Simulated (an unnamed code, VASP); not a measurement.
# ZnSe (Stilleite): VASP beside the unnamed code

Wanted: the spread between two codes on one cell, functional and k mesh. The cell is taken from a series of runs on this material, whose earlier steps may have relaxed, scaled, displaced or heated it; both programs get it as it stands.

Method: plane waves, with VASP 6.6.1 beside it; LDA, in the unnamed code.

### 1. The starting structure

The structure is tetragonal, space group I-4m2 (No. 119). Conventional cell: a = 3.779 Å, b = 3.779 Å, c = 5.829 Å, α = 90.00°, β = 90.00°, γ = 90.00°. Zn has 4 Se at 2.39 Å nearest. Nearest to Se lie 4 Zn at 2.39 Å. Farther neighbours and most contacts between anions are not listed.

### 2. VASP: zone-centre phonons, LDA

Second derivatives magnify differences that forces hide, and they need a tight electronic threshold.

Lines of VASP's logs that name or quote its potential files are left out.

File INCAR:

```
SYSTEM = ZnSe
PREC = Accurate
ENCUT = 500
EDIFF = 1E-08
NELM = 120
ISMEAR = 0
SIGMA = 0.01
LREAL = .FALSE.
ALGO = Normal
GGA = PW92
NBANDS = 15
LORBIT = 11
LWAVE = .FALSE.
LCHARG = .FALSE.
ISIF = 2
IBRION = 8
LEPSILON = .TRUE.
LASPH = .TRUE.
GGA_COMPAT = .FALSE.
EFERMI = MIDGAP
KPAR = 2
```

File POSCAR:

```
ZnSe
1.0
    0.0000000000      2.6723284084      2.9144434983
    2.6723284084      0.0000000000      2.9144434983
    2.6723284084      2.6723284084      0.0000000000
Zn Se
1 1
Direct
    0.0000000000      0.0000000000      0.0000000000
    0.7500000000      0.7500000000      0.7500000000
```

File KPOINTS:

```
Automatic mesh
0
Gamma
12 12 12
0 0 0
```

The projector-augmented-wave data sets are Zn and Se (LDA family, release 64).

Launch:

```
$ mpirun -np 2 vasp_std
```

Numbers of over 12 decimals in the logs are rounded to 6 here.

Output:

```text
[banner, memory and clock lines left out]
running    2 mpi-ranks, on    1 nodes
 distrk:  each k-point on    1 cores,    2 groups
 distr:  one band on    1 cores,    1 groups

 POSCAR found type information on POSCAR ZnSe
 POSCAR found :  2 types and       2 ions
|                                                                             |
|               ----> ADVICE to this user running VASP <----                  |
|                                                                             |
|     You enforced a specific xc type in the INCAR file but a different       |
|     [... a line on the potential file left out ...]
|     I HOPE YOU KNOW WHAT YOU ARE DOING!                                     |
|                                                                             |

 LDA part: xc-table for (Slater(with rela. corr.)+PW92), standard interpolation
 POSCAR, INCAR and KPOINTS ok, starting setup
 FFT: planning ... GRIDC
 FFT: planning ... GRID_SOFT
 FFT: planning ... GRID
 WAVECAR not read
 entering main loop
       N       E                     dE             d eps       ncg     rms          rms(c)
DAV:   1     0.859542380824E+02    0.85954E+02   -0.87485E+03  4897   0.137E+03
DAV:   2    -0.223291450680E+01   -0.88187E+02   -0.83263E+02  5366   0.261E+02
DAV:   3    -0.760317127668E+01   -0.53703E+01   -0.53480E+01  5996   0.644E+01
DAV:   4    -0.764800246800E+01   -0.44831E-01   -0.44826E-01  5674   0.619E+00
DAV:   5    -0.764822514013E+01   -0.22267E-03   -0.22267E-03  6283   0.409E-01    0.565E+00
DAV:   6    -0.735894606431E+01    0.28928E+00   -0.60518E-01  7012   0.280E+01    0.423E+00
DAV:   7    -0.733063940672E+01    0.28307E-01   -0.17804E-01  5919   0.429E+00    0.174E+00
DAV:   8    -0.732608654219E+01    0.45529E-02   -0.39145E-03  7404   0.937E-01    0.452E-01
DAV:   9    -0.732548635267E+01    0.60019E-03   -0.10431E-03  5618   0.282E-01    0.585E-02
DAV:  10    -0.732550368444E+01   -0.17332E-04   -0.14124E-04  6734   0.142E-01    0.197E-02
DAV:  11    -0.732549522126E+01    0.84632E-05   -0.17804E-05  7405   0.739E-02    0.549E-03
DAV:  12    -0.732549518549E+01    0.35772E-07   -0.31329E-06  5863   0.145E-02    0.128E-03
DAV:  13    -0.732549520937E+01   -0.23880E-07   -0.15333E-07  5926   0.313E-03    0.501E-04
DAV:  14    -0.732549520976E+01   -0.39336E-09   -0.69655E-10  3509   0.338E-04
   1 F= -.73254952E+01 E0= -.73254952E+01  d E =0.000000E+00
 Linear response reoptimize wavefunctions to high precision
DAV:   1    -0.732549520904E+01    0.72032E-09   -0.12929E-09  4552   0.674E-04
DAV:   2    -0.732549520909E+01   -0.45475E-10   -0.41605E-10  2865   0.155E-04
 Linear response G [H, r] |phi>, progress :
  Direction:   1
       N       E                     dE             d eps       ncg     rms
RMM:   1    -0.514553716716E+02   -0.51455E+02    0.18819E+02  8009   0.711E+01
RMM:   2    -0.532702264746E+02   -0.18149E+01   -0.99226E+00  8327   0.242E+01
RMM:   3    -0.534205146334E+02   -0.15029E+00   -0.43229E-01  8805   0.509E+00
RMM:   4    -0.534291656459E+02   -0.86510E-02   -0.27652E-02  9231   0.101E+00
RMM:   5    -0.534292075649E+02   -0.41919E-04   -0.27813E-03  9357   0.261E-01
RMM:   6    -0.534292172559E+02   -0.96911E-05   -0.31468E-04  9473   0.727E-02
RMM:   7    -0.534292155005E+02    0.17554E-05   -0.49590E-05  9455   0.233E-02
RMM:   8    -0.534292158427E+02   -0.34216E-06   -0.94358E-06  8394   0.812E-03
RMM:   9    -0.534292158343E+02    0.84004E-08   -0.19713E-05  7448   0.299E-03
RMM:  10    -0.534292157088E+02    0.12546E-06   -0.89918E-06  6832   0.126E-03
RMM:  11    -0.534292158724E+02   -0.16360E-06   -0.62774E-06  5957   0.594E-04
RMM:  12    -0.534292156839E+02    0.18855E-06   -0.19948E-05  5407   0.377E-04
RMM:  13    -0.534292156523E+02    0.31573E-07    0.76044E-06  4902   0.277E-04
RMM:  14    -0.534292156256E+02    0.26690E-07    0.16416E-06  4370   0.249E-04
RMM:  15    -0.534292157376E+02   -0.11205E-06   -0.98403E-07  4069   0.236E-04
RMM:  16    -0.534292156423E+02    0.95301E-07   -0.44375E-06  3731   0.235E-04
RMM:  17    -0.534292156757E+02   -0.33342E-07    0.29983E-06  3500   0.230E-04
 Linear response G [H, r] |phi>, progress :
  Direction:   2
       N       E                     dE             d eps       ncg     rms
RMM:   1    -0.473857068405E+02   -0.47386E+02    0.21448E+02  7963   0.721E+01
RMM:   2    -0.504345057545E+02   -0.30488E+01   -0.91499E+00  8274   0.235E+01
RMM:   3    -0.505708633717E+02   -0.13636E+00   -0.39606E-01  8726   0.485E+00
RMM:   4    -0.505772232280E+02   -0.63599E-02   -0.26181E-02  9238   0.986E-01
RMM:   5    -0.505772953050E+02   -0.72077E-04   -0.24154E-03  9285   0.251E-01
RMM:   6    -0.505773204076E+02   -0.25103E-04   -0.25875E-04  9460   0.691E-02
RMM:   7    -0.505773214502E+02   -0.10425E-05   -0.33539E-05  9448   0.220E-02
[...]
RMM:   5    -0.838493464499E+00   -0.22202E-06   -0.64192E-06  8680   0.743E-03
RMM:   6    -0.838493456714E+00    0.77846E-08   -0.11232E-06  7163   0.243E-03
RMM:   7    -0.838493468808E+00   -0.12094E-07   -0.16044E-07  5618   0.930E-04
RMM:   8    -0.838493469163E+00   -0.35436E-09   -0.25245E-08  5596   0.354E-04
 change of polarisation eV/A/(eV/A) component  3 :     0.604    -0.394     1.677
 dielectric tensor                  component  3 :     2.626    -1.713     8.290
[...]
RMM:   2    -0.838199169082E+00   -0.44534E-01   -0.12614E-02 14781   0.695E-01    0.139E+00
RMM:   3    -0.794610755293E+00    0.43588E-01   -0.27568E-02 14373   0.923E-01    0.729E-01
RMM:   4    -0.805563053475E+00   -0.10952E-01   -0.28852E-02 14874   0.893E-01    0.144E-01
RMM:   5    -0.812782133275E+00   -0.72191E-02   -0.11761E-03 14842   0.194E-01    0.259E-02
RMM:   6    -0.813548602753E+00   -0.76647E-03   -0.68373E-05 14203   0.533E-02    0.165E-02
RMM:   7    -0.813748130975E+00   -0.19953E-03   -0.64512E-06 14845   0.160E-02    0.109E-03
RMM:   8    -0.813762419719E+00   -0.14289E-04   -0.45746E-07 14954   0.309E-03    0.785E-04
RMM:   9    -0.813759379071E+00    0.30406E-05   -0.92362E-08 15362   0.107E-03    0.121E-04
RMM:  10    -0.813761621923E+00   -0.22429E-05   -0.45267E-08 12964   0.312E-04    0.586E-05
RMM:  11    -0.813762431827E+00   -0.80990E-06   -0.85606E-09 11649   0.140E-04    0.200E-05
RMM:  12    -0.813762210327E+00    0.22150E-06    0.27770E-09  6112   0.597E-05    0.676E-06
 change of polarisation eV/A/(eV/A) component  3 :     0.499     0.060     1.543
 dielectric tensor                  component  3 :     2.171     0.261     7.709
 Linear response DOF=           4
 Linear response progress:
  Degree of freedom:   1/  4
       N       E                     dE             d eps       ncg     rms          rms(c)
RMM:   1    -0.212676592325E+00   -0.21268E+00   -0.26044E-03 19937   0.212E+00
RMM:   2    -0.210727122848E+00    0.19495E-02   -0.25783E-03 22682   0.408E-01    0.923E-02
RMM:   3    -0.210508298872E+00    0.21882E-03   -0.42907E-05 26013   0.512E-02    0.554E-02
RMM:   4    -0.210246912239E+00    0.26139E-03   -0.18104E-05 26712   0.304E-02    0.298E-03
RMM:   5    -0.210264524674E+00   -0.17612E-04   -0.61115E-07 27517   0.560E-03    0.980E-04
RMM:   6    -0.210264158124E+00    0.36655E-06   -0.35813E-08 28036   0.110E-03    0.315E-04
RMM:   7    -0.210263899014E+00    0.25911E-06   -0.55467E-09 27789   0.315E-04    0.375E-05
RMM:   8    -0.210263583222E+00    0.31579E-06   -0.65822E-10 27614   0.992E-05    0.114E-05
RMM:   9    -0.210263585065E+00   -0.18434E-08   -0.28813E-11 28469   0.347E-05    0.346E-06
 first order change of Fermi-energy  -0.19018E-04
 force on displaced ion       1 direction 1 :  -6.772  -0.000   0.000
 Born effective charge ion    1 direction 1 :   1.843   0.000   0.000
 Linear response progress:
  Degree of freedom:   2/  4
       N       E                     dE             d eps       ncg     rms          rms(c)
RMM:   1    -0.213226448617E+00   -0.21323E+00   -0.63387E-03 11789   0.208E+00
RMM:   2    -0.211304742077E+00    0.19217E-02   -0.27718E-03 13401   0.410E-01    0.991E-02
RMM:   3    -0.211089779102E+00    0.21496E-03   -0.40966E-05 15233   0.524E-02    0.590E-02
RMM:   4    -0.210833275877E+00    0.25650E-03   -0.16077E-05 15742   0.284E-02    0.277E-03
RMM:   5    -0.210847716055E+00   -0.14440E-04   -0.44935E-07 16137   0.473E-03    0.935E-04
RMM:   6    -0.210850505649E+00   -0.27896E-05   -0.47228E-08 16234   0.119E-03    0.298E-04
RMM:   7    -0.210850273824E+00    0.23182E-06   -0.63084E-09 16354   0.280E-04    0.693E-05
RMM:   8    -0.210849796159E+00    0.47767E-06   -0.13230E-09 16012   0.109E-04    0.903E-06
RMM:   9    -0.210849760873E+00    0.35287E-07   -0.23496E-10 16825   0.331E-05    0.421E-06
RMM:  10    -0.210849786572E+00   -0.25699E-07   -0.64416E-11 15236   0.108E-05    0.189E-06
RMM:  11    -0.210849789721E+00   -0.31490E-08    0.43738E-12 13285   0.497E-06    0.760E-07
 first order change of Fermi-energy  -0.49175E+00
 force on displaced ion       1 direction 3 :  -0.000  -0.000  -7.421
 Born effective charge ion    1 direction 3 :   0.000   0.000   2.102
 Linear response progress:
  Degree of freedom:   3/  4
       N       E                     dE             d eps       ncg     rms          rms(c)
RMM:   1    -0.823263836646E-01   -0.82326E-01    0.10092E-01 34782   0.179E+00
RMM:   2    -0.815044365874E-01    0.82195E-03   -0.33272E-03 22542   0.533E-01    0.123E-01
RMM:   3    -0.816940905519E-01   -0.18965E-03   -0.19384E-04 25245   0.111E-01    0.679E-02
RMM:   4    -0.819965414593E-01   -0.30245E-03   -0.38015E-05 25479   0.448E-02    0.823E-03
RMM:   5    -0.820069313828E-01   -0.10390E-04   -0.11080E-06 25746   0.858E-03    0.403E-03
RMM:   6    -0.819974560678E-01    0.94753E-05   -0.94554E-08 25551   0.224E-03    0.156E-03
RMM:   7    -0.819935155183E-01    0.39405E-05   -0.26361E-08 25923   0.824E-04    0.271E-04
RMM:   8    -0.819953377681E-01   -0.18222E-05   -0.62711E-09 26647   0.262E-04    0.346E-05
RMM:   9    -0.819954512440E-01   -0.11348E-06   -0.49073E-10 26561   0.836E-05    0.974E-06
RMM:  10    -0.819953667913E-01    0.84453E-07    0.59547E-11 26102   0.215E-05    0.253E-06
RMM:  11    -0.819953692376E-01   -0.24464E-08   -0.50569E-12 23273   0.804E-06    0.192E-06
 first order change of Fermi-energy   0.50227E-04
 force on displaced ion       2 direction 1 :  -6.803  -0.000  -0.000
 Born effective charge ion    2 direction 1 :  -1.849   0.000   0.000
 Linear response progress:
  Degree of freedom:   4/  4
       N       E                     dE             d eps       ncg     rms          rms(c)
RMM:   1    -0.829365432238E-01   -0.82937E-01    0.11183E-01 19806   0.184E+00
RMM:   2    -0.822286681278E-01    0.70788E-03   -0.33592E-03 13487   0.523E-01    0.133E-01
RMM:   3    -0.824434429272E-01   -0.21477E-03   -0.20690E-04 14790   0.110E-01    0.726E-02
RMM:   4    -0.827738692495E-01   -0.33043E-03   -0.57902E-05 14859   0.511E-02    0.947E-03
RMM:   5    -0.827747543479E-01   -0.88510E-06   -0.25562E-06 14942   0.114E-02    0.424E-03
RMM:   6    -0.827665404753E-01    0.82139E-05   -0.19096E-07 14969   0.307E-03    0.226E-03
RMM:   7    -0.827607606109E-01    0.57799E-05   -0.39414E-08 15090   0.119E-03    0.537E-04
RMM:   8    -0.827633845002E-01   -0.26239E-05   -0.69363E-09 15414   0.417E-04    0.837E-05
RMM:   9    -0.827635995611E-01   -0.21506E-06   -0.97252E-10 15502   0.129E-04    0.247E-05
RMM:  10    -0.827634932637E-01    0.10630E-06    0.52541E-11 15720   0.293E-05    0.723E-06
RMM:  11    -0.827635117108E-01   -0.18447E-07   -0.12839E-10 13796   0.933E-06    0.273E-06
RMM:  12    -0.827635161755E-01   -0.44646E-08    0.73624E-12  9424   0.367E-06    0.231E-07
 first order change of Fermi-energy   0.49233E+00
 force on displaced ion       2 direction 3 :   0.000   0.000  -7.456
 Born effective charge ion    2 direction 3 :   0.000   0.000  -2.105
 Born effective charges drift removed
 Linear response finished
```

From OUTCAR (step 2):

```text
ion  position               nearest neighbor table
   1  0.000  0.000  0.000-   2 2.39   2 2.39   2 2.39   2 2.39
   2  0.750  0.750  0.750-   1 2.39   1 2.39   1 2.39   1 2.39

  LATTYP: Found a body centered tetragonal cell.
 ALAT       =     3.7792430783
 C/A-ratio  =     1.5423424416

 Subroutine GETGRP returns: Found  8 space group operations
 (whereof  8 operations were pure point group operations)

The static configuration has the point symmetry D_2d.

 Found    163 irreducible k-points:

   k-points           NKPTS =    163   k-points in BZ     NKDIM =    163   number of bands    NBANDS=     15

   dimension x,y,z NGX =    30 NGY =   30 NGZ =   28
   dimension x,y,z NGXF=    60 NGYF=   60 NGZF=   56

   ENCUT  =  500.0 eV  36.75 Ry    6.06 a.u.   7.21  7.21  6.89*2*pi/ulx,y,z

   NELECT =      18.0000    total number of electrons

 k-points in reciprocal lattice and weights: Automatic mesh
   0.00000000  0.00000000  0.00000000       0.001
   0.08333333  0.00000000  0.00000000       0.005
   0.16666667  0.00000000  0.00000000       0.005
   0.25000000  0.00000000  0.00000000       0.005
   0.33333333  0.00000000  0.00000000       0.005
   0.41666667  0.00000000  0.00000000       0.005
   0.50000000  0.00000000  0.00000000       0.002
   0.08333333  0.08333333  0.00000000       0.001
   0.16666667  0.08333333  0.00000000       0.005
[...]
-0.33333333  0.16666667  0.50000000       0.002
  -0.25000000  0.25000000  0.50000000       0.001

 average (electrostatic) potential at core
       1 -37.6374       2 -61.5378

  Total        1.1041348      1.1041348      0.1055740      0.0000000      0.0000000      0.0000000
  in kB       42.4978926     42.4978926      4.0635178      0.0000000      0.0000000      0.0000000
  external PRESSURE =      29.6864344 kB  Pullay stress =       0.0000000 kB

  energy-cutoff  :      500.00
  volume of cell :       41.63
      direct lattice vectors                 reciprocal lattice vectors
     0.000000000  2.672328408  2.914443498    -0.187102752  0.187102752  0.171559339
     2.672328408  0.000000000  2.914443498     0.187102752 -0.187102752  0.171559339
     2.672328408  2.672328408  0.000000000     0.187102752  0.187102752 -0.171559339

 POSITION                                       TOTAL-FORCE (eV/Angst)
 -----------------------------------------------------------------------------------
      0.00000      0.00000      0.00000         0.000000      0.000000     -0.000000
      4.00849      4.00849      4.37167        -0.000000     -0.000000      0.000000
 -----------------------------------------------------------------------------------
    total drift:                                0.000001      0.000001     -0.000010

 MACROSCOPIC STATIC DIELECTRIC TENSOR (including local field effects in DFT)
 ------------------------------------------------------
           7.434397    -0.000000     0.000000
          -0.000000     7.434397    -0.000000
          -0.000000    -0.000000     7.708983
 ------------------------------------------------------

 PIEZOELECTRIC TENSOR (including local field effects)  for field in x, y, z        (C/m^2)
          XX          YY          ZZ          XY          YZ          ZX
  --------------------------------------------------------------------------------
  x     0.00000     0.00000     0.00000     0.00000     0.71051     0.00000
  y     0.00000     0.00000     0.00000     0.00000     0.00000     0.71051
  z     0.00000     0.00000     0.00000     0.59515     0.00000     0.00000

 BORN EFFECTIVE CHARGES (including local field effects) (in |e|, cummulative output)
 ---------------------------------------------------------------------------------
 ion    1
    1     1.84614     0.00000     0.00000
    2     0.00000     1.84614     0.00000
    3     0.00000     0.00000     2.10352
 ion    2
    1    -1.84614     0.00000     0.00000
    2     0.00000    -1.84614     0.00000
    3     0.00000     0.00000    -2.10352

 Eigenvectors and eigenvalues of the dynamical matrix
 ----------------------------------------------------

   1 f  =    7.128429 THz    44.789243 2PiTHz  237.778811 cm-1    29.480802 meV
             X         Y         Z           dx          dy          dz
      0.000000  0.000000  0.000000     0.000000   -0.000000   -0.738792
      4.008493  4.008493  4.371665     0.000000    0.000000    0.673933

   2 f  =    6.809344 THz    42.784368 2PiTHz  227.135255 cm-1    28.161170 meV
             X         Y         Z           dx          dy          dz
      0.000000  0.000000  0.000000    -0.738823    0.000000    0.000000
      4.008493  4.008493  4.371665     0.673900    0.000000    0.000000

   3 f  =    6.809344 THz    42.784368 2PiTHz  227.135255 cm-1    28.161170 meV
             X         Y         Z           dx          dy          dz
      0.000000  0.000000  0.000000     0.000000    0.738823   -0.000000
      4.008493  4.008493  4.371665     0.000000   -0.673900    0.000000

   4 f/i=    0.007830 THz     0.049196 2PiTHz    0.261175 cm-1     0.032382 meV
             X         Y         Z           dx          dy          dz
      0.000000  0.000000  0.000000     0.000000   -0.673900    0.000000
      4.008493  4.008493  4.371665     0.000000   -0.738823    0.000000

   5 f/i=    0.007830 THz     0.049196 2PiTHz    0.261175 cm-1     0.032382 meV
             X         Y         Z           dx          dy          dz
      0.000000  0.000000  0.000000    -0.673900    0.000000    0.000000
      4.008493  4.008493  4.371665    -0.738823    0.000000    0.000000

   6 f/i=    0.008519 THz     0.053528 2PiTHz    0.284169 cm-1     0.035232 meV
             X         Y         Z           dx          dy          dz
      0.000000  0.000000  0.000000     0.000000    0.000000    0.673933
      4.008493  4.008493  4.371665     0.000000    0.000000    0.738792

 MACROSCOPIC STATIC DIELECTRIC TENSOR IONIC CONTRIBUTION
 ------------------------------------------------------
           2.182858     0.000000    -0.000000
           0.000000     2.182858     0.000000
          -0.000000     0.000000     2.585879
 ------------------------------------------------------

 ELASTIC MODULI CONTR FROM IONIC RELAXATION (kBar)
 Direction    XX          YY          ZZ          XY          YZ          ZX
 --------------------------------------------------------------------------------
 XX           0.0000      0.0000      0.0000      0.0000      0.0000      0.0000
 YY           0.0000      0.0000      0.0000      0.0000      0.0000      0.0000
 ZZ           0.0000      0.0000      0.0000      0.0000      0.0000      0.0000
 XY           0.0000      0.0000      0.0000   -322.1909      0.0000     -0.0000
 YZ           0.0000      0.0000      0.0000      0.0000   -308.7829     -0.0000
 ZX           0.0000      0.0000      0.0000     -0.0000     -0.0000   -293.0145
 --------------------------------------------------------------------------------

 PIEZOELECTRIC TENSOR IONIC CONTR  for field in x, y, z        (C/m^2)
          XX          YY          ZZ          XY          YZ          ZX
  --------------------------------------------------------------------------------
  x     0.00000     0.00000     0.00000     0.00000    -0.77252    -0.00000
  y     0.00000     0.00000     0.00000    -0.00000    -0.00000    -0.75254
  z     0.00000     0.00000     0.00000    -0.85888     0.00000    -0.00000
```

[end of part 1 of 2]

[Lines on the potential files, build, host, timing and source positions are cut from VASP's logs without a mark.]

[Logs are printed without paths, hosts, clocks, repeated set-up lines and the standing remarks that a program may print on its own settings, such as how far it seeks lower states.]

[Hosts, paths, dates, database ids (printed as entryN), source tags and the programs' standing remarks are cut or masked in the printed files.]

[VASP runs that did not converge can be left out without a line of their own.]
